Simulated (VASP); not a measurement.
# LuBi (Fm-3m) in VASP: single point with PBEsol

Aim: the single point of LuBi with PBEsol.

All numbers are computed with VASP 6.6.1; they aren't measurements. Logs are shortened: lines on timing, memory, paths and dates and some standing lists are left out, and cuts for length are marked.

## 1. The cell of the first run

Symmetry: Fm-3m, No. 225, cubic system. The conventional cell has a = 6.204 Å, b = 6.204 Å, c = 6.204 Å, α = 90.00°, β = 90.00°, γ = 90.00°. Lu (site symmetry m-3m) has 6 Bi at 3.10 Å within 4.1 Å. Within 4.1 Å of Bi (site symmetry m-3m) lie 6 Lu at 3.10 Å.

## 2. Single point, PBEsol

The input, INCAR:

```
  PREC = Accurate
  ENCUT = 600
  EDIFF = 1E-6
  ISMEAR = -1
  SIGMA = 0.0816
  LREAL = False
  LASPH = True
  NELM = 120
  ALGO = Normal
  ISIF = 2
  LWAVE = False
  LCHARG = True
  GGA = PS
  LELF = True
  LVHAR = True
  NBANDS = 27
  GGA_COMPAT = False
```

The input, KPOINTS:

```
Automatic mesh
0
Gamma
  7 7 7
```

The input, POSCAR:

```
LuBi
1.0
    0.0000000000      3.1019669897      3.1019669897
    3.1019669897      0.0000000000      3.1019669897
    3.1019669897      3.1019669897      0.0000000000
Lu Bi
1 1
Direct
    0.5000000000      0.5000000000      0.5000000000
    0.0000000000      0.0000000000      0.0000000000
```

Potentials or basis: VASP PAW PBE potentials, release 64 (Lu, Bi_d).

On the command line:

```sh
$ cat potpaw_PBE.64/Lu/POTCAR potpaw_PBE.64/Bi_d/POTCAR > POTCAR
$ mpirun -np 1 vasp_std > vasp.out
```

OUTCAR:

```text
PREC = Accurate
   ENCUT = 600
   EDIFF = 1E-6
   ISMEAR = -1
   LREAL = False
   LASPH = True
   NELM = 120
   ISIF = 2
   GGA = PS

 ion  position               nearest neighbor table
   1  0.500  0.500  0.500-   2 3.10   2 3.10   2 3.10   2 3.10   2 3.10   2 3.10
   2  0.000  0.000  0.000-   1 3.10   1 3.10   1 3.10   1 3.10   1 3.10   1 3.10

  LATTYP: Found a face centered cubic cell.
 ALAT       =     6.2039339794

  Lattice vectors:

 A1 = (   0.0000000000,   3.1019669897,   3.1019669897)
 A2 = (   3.1019669897,   0.0000000000,   3.1019669897)
 A3 = (   3.1019669897,   3.1019669897,   0.0000000000)

Analysis of symmetry for initial positions (statically):
=====================================================================
 Subroutine PRICEL returns:
 Original cell was already a primitive cell.

 Routine SETGRP: Setting up the symmetry group for a
 face centered cubic supercell.

 Subroutine GETGRP returns: Found 48 space group operations
 (whereof 48 operations were pure point group operations)
 out of a pool of 48 trial point group operations.

The static configuration has the point symmetry O_h .

Analysis of symmetry for dynamics (positions and initial velocities):
=====================================================================
 Subroutine PRICEL returns:
 Original cell was already a primitive cell.

 Routine SETGRP: Setting up the symmetry group for a
 face centered cubic supercell.

 Subroutine GETGRP returns: Found 48 space group operations
 (whereof 48 operations were pure point group operations)
 out of a pool of 48 trial point group operations.

The dynamic configuration has the point symmetry O_h .

 Subroutine INISYM returns: Found 48 space group operations
 (whereof 48 operations are pure point group operations),
 and found     1 'primitive' translations

----------------------------------------------------------------------------------------

                                     Primitive cell

  volume of cell :      59.6955

  direct lattice vectors                    reciprocal lattice vectors
     0.000000000  3.101966990  3.101966990    -0.161188047  0.161188047  0.161188047
     3.101966990  0.000000000  3.101966990     0.161188047 -0.161188047  0.161188047
     3.101966990  3.101966990  0.000000000     0.161188047  0.161188047 -0.161188047

  length of vectors
     4.386843787  4.386843787  4.386843787     0.279185886  0.279185886  0.279185886

  position of ions in fractional coordinates (direct lattice)
     0.500000000  0.500000000  0.500000000
     0.000000000  0.000000000  0.000000000

  ion indices of the primitive-cell ions
   primitive index   ion index
                 1           1
                 2           2

----------------------------------------------------------------------------------------

 KPOINTS: Automatic mesh

Automatic generation of k-mesh.
 Grid dimensions read from file:
 generate k-points for:    7    7    7

 Generating k-lattice:

  Cartesian coordinates                     Fractional coordinates (reciprocal lattice)
    -0.023026864  0.023026864  0.023026864     0.142857143  0.000000000  0.000000000
     0.023026864 -0.023026864  0.023026864     0.000000000  0.142857143  0.000000000
     0.023026864  0.023026864 -0.023026864     0.000000000  0.000000000  0.142857143

  Length of vectors
     0.039883698  0.039883698  0.039883698

  Shift w.r.t. Gamma in fractional coordinates (k-lattice)
     0.000000000  0.000000000  0.000000000

 Subroutine IBZKPT returns following result:
 ===========================================

 Found     20 irreducible k-points:

 Following reciprocal coordinates:
            Coordinates               Weight
  0.000000  0.000000  0.000000      1.000000
  0.142857  0.000000  0.000000      8.000000
  0.285714  0.000000  0.000000      8.000000
  0.428571  0.000000  0.000000      8.000000
  0.142857  0.142857  0.000000      6.000000
  0.285714  0.142857  0.000000     24.000000
[... 12 lines left out ...]
 -0.428571  0.428571  0.142857     24.000000
 -0.285714  0.428571  0.142857     24.000000
   k-points           NKPTS =     20   k-points in BZ     NKDIM =     20   number of bands    NBANDS=     27
   number of dos      NEDOS =    301   number of ions     NIONS =      2
   total plane-waves  NPLWV =  46656
   dimension x,y,z NGX =    36 NGY =   36 NGZ =   36
   dimension x,y,z NGXF=    72 NGYF=   72 NGZF=   72
   ions per type =               1   1
   NGX,Y,Z   is equivalent  to a cutoff of  13.64, 13.64, 13.64 a.u.
   NGXF,Y,Z  is equivalent  to a cutoff of  27.29, 27.29, 27.29 a.u.
 SYSTEM =  unknown system
   PREC   = accura    normal or accurate (medium, high low for compatibility)
   ISTART =      0    job   : 0-new  1-cont  2-samecut
   ICHARG =      2    charge: 1-file 2-atom 10-const
   ISPIN  =      1    spin polarized calculation?
   LNONCOLLINEAR =      F non collinear calculations
   LSORBIT =      F    spin-orbit coupling
   LASPH  =      T    aspherical Exc in radial PAW
   ENCUT  =  600.0 eV  44.10 Ry    6.64 a.u.   8.76  8.76  8.76*2*pi/ulx,y,z
   NELM   =    120;   NELMIN=  2; NELMDL= -5     # of ELM steps
   EDIFF  = 0.1E-05   stopping-criterion for ELM
   LREAL  =      F    real-space projection
[... 7 lines left out ...]
   TEBEG  =    0.0;   TEEND  =   0.0 temperature during run
   PSTRESS=    0.0 pullay stress
   NELECT =      40.0000    total number of electrons
   NUPDOWN=      -1.0000    fix difference up-down
   EMIN   =  10.00;   EMAX   =-10.00  energy-range for DOS
   EFERMI =   0.00;   METHOD = LEGACY
   ISMEAR =    -1;   SIGMA  =   0.08  broadening in eV -4-tet -1-fermi 0-gaus
   EFERMI_NEDOS =   21; number of points for ismear=-14 and -15
   IALGO  =     38    algorithm
   IMIX   =      4    mixing-type and parameters
     AMIX     =   0.40;   BMIX     =  1.00
     AMIX_MAG =   1.60;   BMIX_MAG =  1.00
  volume/ion in A,a.u.               =      29.85       201.42
  Fermi-wavevector in a.u.,A,eV,Ry     =   1.432565  2.707155 27.922453  2.052242
  Thomas-Fermi vector in A             =   2.552179
   LORBIT       =      0    0 simple, 1 ext, 2 COOP (PROOUT), +10 PAW based schemes
   GGA     = PS    functional components
   LHFCALC =     F    Hartree Fock is set to
   AEXX    =    0.0000 exact exchange contribution
   IVDW    =     0    specifies the selected vdW correction
   LEPSILON=     F    determine dielectric tensor
   LRPA    =     F    only Hartree local field effects (RPA)
 non-spin polarized calculation
  energy-cutoff  :      600.00
  volume of cell :       59.70
 maximum number of plane-waves:      2010
   NGX = 17   NGY = 17   NGZ = 17

 number of electron      40.0000003 magnetization

 Free energy of the ion-electron system (eV)
  ---------------------------------------------------
  ext. energy  EPLUGINS =         0.00000000
  ---------------------------------------------------
  free energy    TOTEN  =       -10.76341444 eV

  energy without entropy =      -10.75437590  energy(sigma->0) =      -10.75889517

 E-fermi :   4.9730     XC(G=0): -10.5187

 val. band max:        4.8850685711   @ k =   0.1429   0.1429   0.0000
 cond. band min:       5.0660532632   @ k =   0.2857   0.2857   0.0000
 fundamental gap:      0.1809846921
 Fermi energy:         4.9729605635

 k-point     1 :       0.0000    0.0000    0.0000
  band No.  band energies     occupation
      1     -51.8900      2.00000
      2     -22.5301      2.00000
      3     -22.5301      2.00000
      4     -22.5301      2.00000
      5     -17.0550      2.00000
      6     -17.0550      2.00000
[... 19 lines left out ...]
     26       6.9636      0.00000
     27      11.2168      0.00000

 k-point     2 :       0.1429    0.0000    0.0000
  band No.  band energies     occupation
      1     -51.8898      2.00000
      2     -22.5397      2.00000
      3     -22.5336      2.00000
      4     -22.5336      2.00000
      5     -17.0483      2.00000
      6     -17.0483      2.00000
[... 19 lines left out ...]
     26       9.0306      0.00000
     27      11.8197      0.00000

 k-point     3 :       0.2857    0.0000    0.0000
  band No.  band energies     occupation
      1     -51.8895      2.00000
      2     -22.5612      2.00000
      3     -22.5415      2.00000
      4     -22.5415      2.00000
      5     -17.0332      2.00000
      6     -17.0332      2.00000
[... 19 lines left out ...]
     26      10.0460      0.00000
     27      12.5350      0.00000

 k-point     4 :       0.4286    0.0000    0.0000
  band No.  band energies     occupation
      1     -51.8892      2.00000
      2     -22.5782      2.00000
      3     -22.5478      2.00000
      4     -22.5478      2.00000
      5     -17.0213      2.00000
      6     -17.0213      2.00000
[... 19 lines left out ...]
     26      10.9691      0.00000
     27      12.3669      0.00000

 k-point     5 :       0.1429    0.1429    0.0000
  band No.  band energies     occupation
      1     -51.8898      2.00000
      2     -22.5442      2.00000
      3     -22.5334      2.00000
      4     -22.5334      2.00000
      5     -17.0531      2.00000
      6     -17.0420      2.00000
[... 19 lines left out ...]
     26      10.4643      0.00000
     27      12.0682      0.00000

 k-point     6 :       0.2857    0.1429    0.0000
  band No.  band energies     occupation
      1     -51.8895      2.00000
      2     -22.5585      2.00000
      3     -22.5402      2.00000
      4     -22.5388      2.00000
      5     -17.0453      2.00000
      6     -17.0323      2.00000
[... 324 lines left out ...]
      1     -51.8892      2.00000
      2     -22.5669      2.00000
      3     -22.5459      2.00000
      4     -22.5443      2.00000
      5     -17.0430      2.00000
      6     -17.0276      2.00000
[... 19 lines left out ...]
     26      10.6010      0.00000
     27      12.6172      0.00000

 k-point    18 :      -0.4286    0.2857    0.1429
  band No.  band energies     occupation
      1     -51.8890      2.00000
      2     -22.5700      2.00000
      3     -22.5530      2.00000
      4     -22.5500      2.00000
      5     -17.0408      2.00000
      6     -17.0241      2.00000
[... 19 lines left out ...]
     26      10.6807      0.00000
     27      12.7748      0.00000

 k-point    19 :      -0.4286    0.4286    0.1429
  band No.  band energies     occupation
      1     -51.8890      2.00000
      2     -22.5665      2.00000
      3     -22.5516      2.00000
      4     -22.5500      2.00000
      5     -17.0508      2.00000
      6     -17.0340      2.00000
[... 19 lines left out ...]
     26       9.8057      0.00000
     27      13.8517      0.00000

 k-point    20 :      -0.2857    0.4286    0.1429
  band No.  band energies     occupation
      1     -51.8890      2.00000
      2     -22.5614      2.00000
      3     -22.5597      2.00000
      4     -22.5524      2.00000
      5     -17.0508      2.00000
      6     -17.0264      2.00000
[... 19 lines left out ...]
     26      11.0460      0.00000
     27      13.1218      0.00000

------------------------ aborting loop because EDIFF is reached ----------------------------------------

  FORCE on cell =-STRESS in cart. coord.  units (eV):
  Direction    XX          YY          ZZ          XY          YZ          ZX
  --------------------------------------------------------------------------------------
  -------------------------------------------------------------------------------------
  Total       -0.6812582     -0.6812582     -0.6812582     -0.0000000      0.0000000      0.0000000
  in kB      -18.2844050    -18.2844050    -18.2844050     -0.0000000      0.0000000      0.0000000
  external PRESSURE =     -18.2844050 kB  Pullay stress =       0.0000000 kB

 VOLUME and BASIS-vectors are now :
 -----------------------------------------------------------------------------
  energy-cutoff  :      600.00
  volume of cell :       59.70
      direct lattice vectors                 reciprocal lattice vectors
     0.000000000  3.101966990  3.101966990    -0.161188047  0.161188047  0.161188047
     3.101966990  0.000000000  3.101966990     0.161188047 -0.161188047  0.161188047
     3.101966990  3.101966990  0.000000000     0.161188047  0.161188047 -0.161188047

 POSITION                                       TOTAL-FORCE (eV/Angst)
 -----------------------------------------------------------------------------------
      3.10197      3.10197      3.10197         0.000000     -0.000000     -0.000000
      0.00000      0.00000      0.00000        -0.000000      0.000000      0.000000
 -----------------------------------------------------------------------------------
    total drift:                                0.000000      0.000000      0.000000

  FREE ENERGIE OF THE ION-ELECTRON SYSTEM (eV)
  ---------------------------------------------------
  free  energy   TOTEN  =       -10.7634144406 eV

  energy  without entropy=      -10.7543759003  energy(sigma->0) =      -10.75889517
```

Wall time 62 s (1 thread of Intel Xeon 8259CL, shared host); peak memory 0.23 GiB.

What came out:

* Free energy: -10.7634 eV
* Pressure: -1.8 GPa
* Band gap on the k mesh: zero (bands 20 and 21 overlap by 1.25 eV)

Levels at points of the mesh, in eV from the Fermi level:
| k point | band 18 | band 19 | band 20 | band 21 | band 22 | band 23 |
| --- | --- | --- | --- | --- | --- | --- |
| (0.00, 0.00, 0.00) | 0.93 | 0.93 | 0.93 | 1.19 | 1.19 | 1.19 |

Caveat: the PAW data sets were made with another functional, which shifts forces and pressure a little; spin-orbit coupling is left out, which moves the levels of the heavy elements.

The gap in the log of VASP goes by the Fermi energy; the results here count the filled bands.